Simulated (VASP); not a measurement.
# AlAg (P-6m2) in VASP: a series of runs

One crystal, AlAg, is run at these levels: PBEsol; tasks: single point.

Program: VASP 6.6.1. These are calculated values, not measurements. Logs are shortened: lines on timing, memory, paths and dates and some standing lists are left out, and cuts for length are marked.

### 1 The structure

Symmetry: P-6m2, No. 187, hexagonal system. Conventional cell: a = 2.926 Å, b = 2.926 Å, c = 4.428 Å, α = 90.00°, β = 90.00°, γ = 120.00°. Around Al (site symmetry -6m2) lie 6 Ag at 2.78 Å and 6 Al at 2.93 Å. Around Ag (site symmetry -6m2) lie 6 Al at 2.78 Å and 6 Ag at 2.93 Å.

The cell comes from a database or a generator and needn't be the stable form of this composition.

### 2 Single point, PBEsol

Input file INCAR:

```
SYSTEM = AlAg
  PREC = Accurate
  ENCUT = 520
  EDIFF = 1E-7
  ISMEAR = 0
  SIGMA = 0.05
  LREAL = .FALSE.
  LASPH = .TRUE.
  NELM = 60
  ALGO = Normal
  ISIF = 2
  LWAVE = .FALSE.
  LCHARG = .FALSE.
  GGA = PS
  NBANDS = 14
```

Input file KPOINTS:

```
Automatic mesh
0
G
  12 12 7
  0 0 0
```

Input file POSCAR:

```
AlAg
1.0
    2.9263870000      0.0000000000      0.0000000000
   -1.4631935000      2.5343254833      0.0000000000
    0.0000000000      0.0000000000      4.4276040000
Al Ag
1 1
Direct
    0.0000000000      0.0000000000      0.5000000000
    0.6666666667      0.3333333333      0.0000000000
```

Potentials or basis: VASP PAW PBE potentials, release 64 (Al, Ag).

Run with:

```
> cat potpaw_PBE.64/Al/POTCAR potpaw_PBE.64/Ag/POTCAR > POTCAR
> mpirun -np 1 vasp_std > vasp.out
```

OUTCAR:

```text
SYSTEM = AlAg
   PREC = Accurate
   ENCUT = 520
   EDIFF = 1E-7
   ISMEAR = 0
   LREAL = .FALSE.
   LASPH = .TRUE.
   NELM = 60
   ISIF = 2
   GGA = PS

 ion  position               nearest neighbor table
   1  0.000  0.000  0.500-   2 2.78   2 2.78   2 2.78   2 2.78   2 2.78   2 2.78
   2  0.667  0.333  0.000-   1 2.78   1 2.78   1 2.78   1 2.78   1 2.78   1 2.78

  LATTYP: Found a hexagonal cell.
 ALAT       =     2.9263870000
 C/A-ratio  =     1.5129933259

  Lattice vectors:

 A1 = (   2.9263870000,   0.0000000000,   0.0000000000)
 A2 = (  -1.4631935000,   2.5343254833,   0.0000000000)
 A3 = (   0.0000000000,   0.0000000000,   4.4276040000)

Analysis of symmetry for initial positions (statically):
=====================================================================
 Subroutine PRICEL returns:
 Original cell was already a primitive cell.

 Routine SETGRP: Setting up the symmetry group for a
 hexagonal supercell.

 Subroutine GETGRP returns: Found 12 space group operations
 (whereof 12 operations were pure point group operations)
 out of a pool of 24 trial point group operations.

The static configuration has the point symmetry D_3h.

Analysis of symmetry for dynamics (positions and initial velocities):
=====================================================================
 Subroutine PRICEL returns:
 Original cell was already a primitive cell.

 Routine SETGRP: Setting up the symmetry group for a
 hexagonal supercell.

 Subroutine GETGRP returns: Found 12 space group operations
 (whereof 12 operations were pure point group operations)
 out of a pool of 24 trial point group operations.

The dynamic configuration has the point symmetry D_3h.

 Subroutine INISYM returns: Found 12 space group operations
 (whereof 12 operations are pure point group operations),
 and found     1 'primitive' translations

----------------------------------------------------------------------------------------

                                     Primitive cell

  volume of cell :      32.8370

  direct lattice vectors                    reciprocal lattice vectors
     2.926387000  0.000000000  0.000000000     0.341718303  0.197291154  0.000000000
    -1.463193500  2.534325483  0.000000000     0.000000000  0.394582309  0.000000000
     0.000000000  0.000000000  4.427604000     0.000000000  0.000000000  0.225855790

  length of vectors
     2.926387000  2.926387000  4.427604000     0.394582309  0.394582309  0.225855790

  position of ions in fractional coordinates (direct lattice)
     0.000000000  0.000000000  0.500000000
     0.666666667  0.333333333  0.000000000

  ion indices of the primitive-cell ions
   primitive index   ion index
                 1           1
                 2           2

----------------------------------------------------------------------------------------

 KPOINTS: Automatic mesh

Automatic generation of k-mesh.
 Grid dimensions read from file:
 generate k-points for:   12   12    7

 Generating k-lattice:

  Cartesian coordinates                     Fractional coordinates (reciprocal lattice)
     0.028476525  0.016440930  0.000000000     0.083333333  0.000000000  0.000000000
     0.000000000  0.032881859  0.000000000     0.000000000  0.083333333  0.000000000
     0.000000000  0.000000000  0.032265113     0.000000000  0.000000000  0.142857143

  Length of vectors
     0.032881859  0.032881859  0.032265113

  Shift w.r.t. Gamma in fractional coordinates (k-lattice)
     0.000000000  0.000000000  0.000000000

 Subroutine IBZKPT returns following result:
 ===========================================

 Found     76 irreducible k-points:

 Following reciprocal coordinates:
            Coordinates               Weight
  0.000000  0.000000  0.000000      1.000000
  0.083333  0.000000  0.000000      6.000000
  0.166667  0.000000  0.000000      6.000000
  0.250000  0.000000  0.000000      6.000000
  0.333333  0.000000  0.000000      6.000000
  0.416667 -0.000000  0.000000      6.000000
[... 16 lines left out ...]
  0.250000  0.000000  0.142857     12.000000
  0.333333  0.000000  0.142857     12.000000
 [... further k-points ...]
   k-points           NKPTS =     76   k-points in BZ     NKDIM =     76   number of bands    NBANDS=     14
   number of dos      NEDOS =    301   number of ions     NIONS =      2
   total plane-waves  NPLWV =  20736
   dimension x,y,z NGX =    24 NGY =   24 NGZ =   36
   dimension x,y,z NGXF=    48 NGYF=   48 NGZF=   72
   ions per type =               1   1
   NGX,Y,Z   is equivalent  to a cutoff of  13.63, 13.63, 13.52 a.u.
   NGXF,Y,Z  is equivalent  to a cutoff of  27.27, 27.27, 27.03 a.u.
 SYSTEM =  AlAg
   PREC   = accura    normal or accurate (medium, high low for compatibility)
   ISTART =      0    job   : 0-new  1-cont  2-samecut
   ICHARG =      2    charge: 1-file 2-atom 10-const
   ISPIN  =      1    spin polarized calculation?
   LNONCOLLINEAR =      F non collinear calculations
   LSORBIT =      F    spin-orbit coupling
   LASPH  =      T    aspherical Exc in radial PAW
   ENCUT  =  520.0 eV  38.22 Ry    6.18 a.u.   5.44  5.44  8.23*2*pi/ulx,y,z
   NELM   =     60;   NELMIN=  2; NELMDL= -5     # of ELM steps
   EDIFF  = 0.1E-06   stopping-criterion for ELM
   LREAL  =      F    real-space projection
   EDIFFG = 0.1E-05   stopping-criterion for IOM
   NSW    =      0    number of steps for IOM
   IBRION =     -1    ionic relax: 0-MD 1-quasi-New 2-CG
   NFREE  =      0    steps in history (QN), initial steepest desc. (CG)
   ISIF   =      2    stress and relaxation
   ISYM   =      2    0-nonsym 1-usesym 2-fastsym
   POTIM  = 0.5000    time-step for ionic-motion
   TEBEG  =    0.0;   TEEND  =   0.0 temperature during run
   PSTRESS=    0.0 pullay stress
   NELECT =      14.0000    total number of electrons
   NUPDOWN=      -1.0000    fix difference up-down
   EMIN   =  10.00;   EMAX   =-10.00  energy-range for DOS
   EFERMI =   0.00;   METHOD = LEGACY
   ISMEAR =     0;   SIGMA  =   0.05  broadening in eV -4-tet -1-fermi 0-gaus
   EFERMI_NEDOS =   21; number of points for ismear=-14 and -15
   IALGO  =     38    algorithm
   IMIX   =      4    mixing-type and parameters
     AMIX     =   0.40;   BMIX     =  1.00
     AMIX_MAG =   1.60;   BMIX_MAG =  1.00
  volume/ion in A,a.u.               =      16.42       110.80
  Fermi-wavevector in a.u.,A,eV,Ry     =   1.232149  2.328424 20.656242  1.518191
  Thomas-Fermi vector in A             =   2.366930
   LORBIT       =      0    0 simple, 1 ext, 2 COOP (PROOUT), +10 PAW based schemes
   GGA     = PS    functional components
   LHFCALC =     F    Hartree Fock is set to
   AEXX    =    0.0000 exact exchange contribution
   IVDW    =     0    specifies the selected vdW correction
   LEPSILON=     F    determine dielectric tensor
   LRPA    =     F    only Hartree local field effects (RPA)
 non-spin polarized calculation
 Gauss-broadening in eV      SIGMA  =   0.05
  energy-cutoff  :      520.00
  volume of cell :       32.84
 maximum number of plane-waves:       910
 NGX is ok and might be reduce to    24
   NGX = 11   NGY = 11   NGZ = 17

 number of electron      14.0000006 magnetization

 Free energy of the ion-electron system (eV)
  ---------------------------------------------------
  ext. energy  EPLUGINS =         0.00000000
  ---------------------------------------------------
  free energy    TOTEN  =        -7.55778785 eV

  energy without entropy =       -7.55732937  energy(sigma->0) =       -7.55755861

 E-fermi :   9.0848     XC(G=0): -11.4667

 val. band max:        9.0322183806   @ k =   0.4167  -0.0000   0.4286
 cond. band min:       9.1261712264   @ k =   0.4167   0.1667   0.4286
 fundamental gap:      0.0939528458
 Fermi energy:         9.0847722993

 k-point     1 :       0.0000    0.0000    0.0000
  band No.  band energies     occupation
      1      -1.4876      2.00000
      2       2.0268      2.00000
      3       3.3082      2.00000
      4       3.3082      2.00000
      5       4.0898      2.00000
      6       4.0898      2.00000
      7       6.1447      2.00000
      8       9.1660      0.02166
      9      19.8713      0.00000
     10      19.8713      0.00000
     11      20.8051      0.00000
     12      20.8051      0.00000
     13      21.5429      0.00000
     14      24.6915      0.00000

 k-point     2 :       0.0833    0.0000    0.0000
  band No.  band energies     occupation
      1      -1.3241      2.00000
      2       2.1300      2.00000
      3       3.2506      2.00000
      4       3.4009      2.00000
      5       3.8352      2.00000
      6       4.0678      2.00000
      7       6.5334      2.00000
      8       9.2508      0.00000
      9      17.7911      0.00000
     10      18.7169      0.00000
     11      20.3456      0.00000
     12      22.2071      0.00000
     13      22.9455      0.00000
     14      23.9081      0.00000

 k-point     3 :       0.1667    0.0000    0.0000
  band No.  band energies     occupation
      1      -0.8439      2.00000
      2       2.3734      2.00000
      3       3.1501      2.00000
      4       3.3615      2.00000
      5       3.6627      2.00000
      6       4.0081      2.00000
      7       7.4088      2.00000
      8       9.5173      0.00000
      9      15.0194      0.00000
     10      17.4355      0.00000
     11      19.5198      0.00000
     12      21.6653      0.00000
     13      23.9783      0.00000
     14      24.2253      0.00000
[... 324 lines left out ...]
 k-point    23 :       0.2500    0.0000    0.1429
  band No.  band energies     occupation
      1       0.0499      2.00000
      2       2.4476      2.00000
      3       2.9275      2.00000
      4       3.3240      2.00000
      5       3.9187      2.00000
      6       4.0448      2.00000
      7       7.1065      2.00000
      8      11.5305      0.00000
      9      12.6594      0.00000
     10      16.5469      0.00000
     11      18.5651      0.00000
     12      18.8596      0.00000
     13      23.0614      0.00000
     14      23.4260      0.00000

 k-point    24 :       0.3333    0.0000    0.1429
  band No.  band energies     occupation
      1       0.9471      2.00000
      2       2.3007      2.00000
      3       2.6570      2.00000
      4       3.8283      2.00000
      5       3.8385      2.00000
      6       4.4584      2.00000
      7       8.1083      2.00000
      8      10.1391      0.00000
      9      12.6232      0.00000
     10      15.7595      0.00000
     11      16.4916      0.00000
     12      18.0652      0.00000
     13      20.7468      0.00000
     14      22.6989      0.00000

 [... further k-points ...]

------------------------ aborting loop because EDIFF is reached ----------------------------------------

  FORCE on cell =-STRESS in cart. coord.  units (eV):
  Direction    XX          YY          ZZ          XY          YZ          ZX
  --------------------------------------------------------------------------------------
  -------------------------------------------------------------------------------------
  Total       -0.2269442     -0.2269442     -0.4583365     -0.0000000     -0.0000000      0.0000000
  in kB      -11.0730365    -11.0730365    -22.3631067     -0.0000000     -0.0000000      0.0000000
  external PRESSURE =     -14.8363932 kB  Pullay stress =       0.0000000 kB

 VOLUME and BASIS-vectors are now :
 -----------------------------------------------------------------------------
  energy-cutoff  :      520.00
  volume of cell :       32.84
      direct lattice vectors                 reciprocal lattice vectors
     2.926387000  0.000000000  0.000000000     0.341718303  0.197291154  0.000000000
    -1.463193500  2.534325483  0.000000000     0.000000000  0.394582309  0.000000000
     0.000000000  0.000000000  4.427604000     0.000000000  0.000000000  0.225855790

 POSITION                                       TOTAL-FORCE (eV/Angst)
 -----------------------------------------------------------------------------------
      0.00000      0.00000      2.21380         0.000000      0.000000      0.000000
      1.46319      0.84478      0.00000        -0.000000      0.000000      0.000000
 -----------------------------------------------------------------------------------
    total drift:                               -0.000000      0.000000      0.000000

  FREE ENERGIE OF THE ION-ELECTRON SYSTEM (eV)
  ---------------------------------------------------
  free  energy   TOTEN  =        -7.5577878484 eV

  energy  without entropy=       -7.5573293655  energy(sigma->0) =       -7.55755861
```

Run time: 21 s. Hardware: 1 thread of Intel Xeon Platinum 8259CL at 2.50GHz (Skylake/Cascade Lake), shared host; peak memory 0.17 GiB.

Results:

```
Free energy            : -7.5578 eV
Pressure               : -1.5 GPa
Band gap on the k mesh : none (metal or under the smearing width)
```

Levels at points of the mesh, in eV from the Fermi level:
| k point | band 5 | band 6 | band 7 | band 8 | band 9 | band 10 |
| --- | --- | --- | --- | --- | --- | --- |
| (0.00, 0.00, 0.00) | -4.99 | -4.99 | -2.94 | 0.08 | 10.79 | 10.79 |
| (0.50, 0.00, 0.00) | -4.49 | -4.17 | -2.02 | 2.65 | 3.65 | 5.67 |

Caveat: the PAW data sets were made with another functional, which shifts forces and pressure a little.

### 3 Single point, PBEsol

Input file INCAR:

```
PREC = Accurate
ENCUT = 520
EDIFF = 1E-7
ISMEAR = 0
SIGMA = 0.025
LREAL = False
LASPH = True
NELM = 100
ALGO = Normal
ISIF = 2
LWAVE = False
LCHARG = True
GGA = PS
LELF = True
LVHAR = True
NBANDS = 14
```

Input file KPOINTS:

```
regular mesh
0
Gamma
  12 12 7
```

POSCAR is that of step 2.

Potentials or basis: VASP PAW PBE potentials, release 64 (Al, Ag).

Run with:

```
> cat potpaw_PBE.64/Al/POTCAR potpaw_PBE.64/Ag/POTCAR > POTCAR
> mpirun -np 1 vasp_std > vasp.out
```

Run time: 22 s. Hardware: 1 thread of Intel Xeon Platinum 8259CL at 2.50GHz (Skylake/Cascade Lake), shared host; peak memory 0.17 GiB.

The run converged. Its results:

```yaml
Free_energy: -7.5576 eV
Pressure: -1.5 GPa
Band_gap_on_the_k_mesh: none (metal or under the smearing width)
```

Stress tensor (GPa, compression positive):
```
-1.10  0.00  0.00
 0.00 -1.10  0.00
 0.00  0.00 -2.23
```

Levels at points of the mesh, in eV from the Fermi level:
| k point | band 4 | band 5 | band 6 | band 7 | band 8 | band 9 | band 10 | band 11 |
| --- | --- | --- | --- | --- | --- | --- | --- | --- |
| (0.00, 0.00, 0.00) | -5.80 | -5.01 | -5.01 | -2.96 | 0.06 | 10.77 | 10.77 | 11.70 |
| (0.50, 0.00, 0.00) | -5.33 | -4.50 | -4.19 | -2.04 | 2.63 | 3.63 | 5.65 | 5.77 |

Caveat: the PAW data sets were made with another functional, which shifts forces and pressure a little.
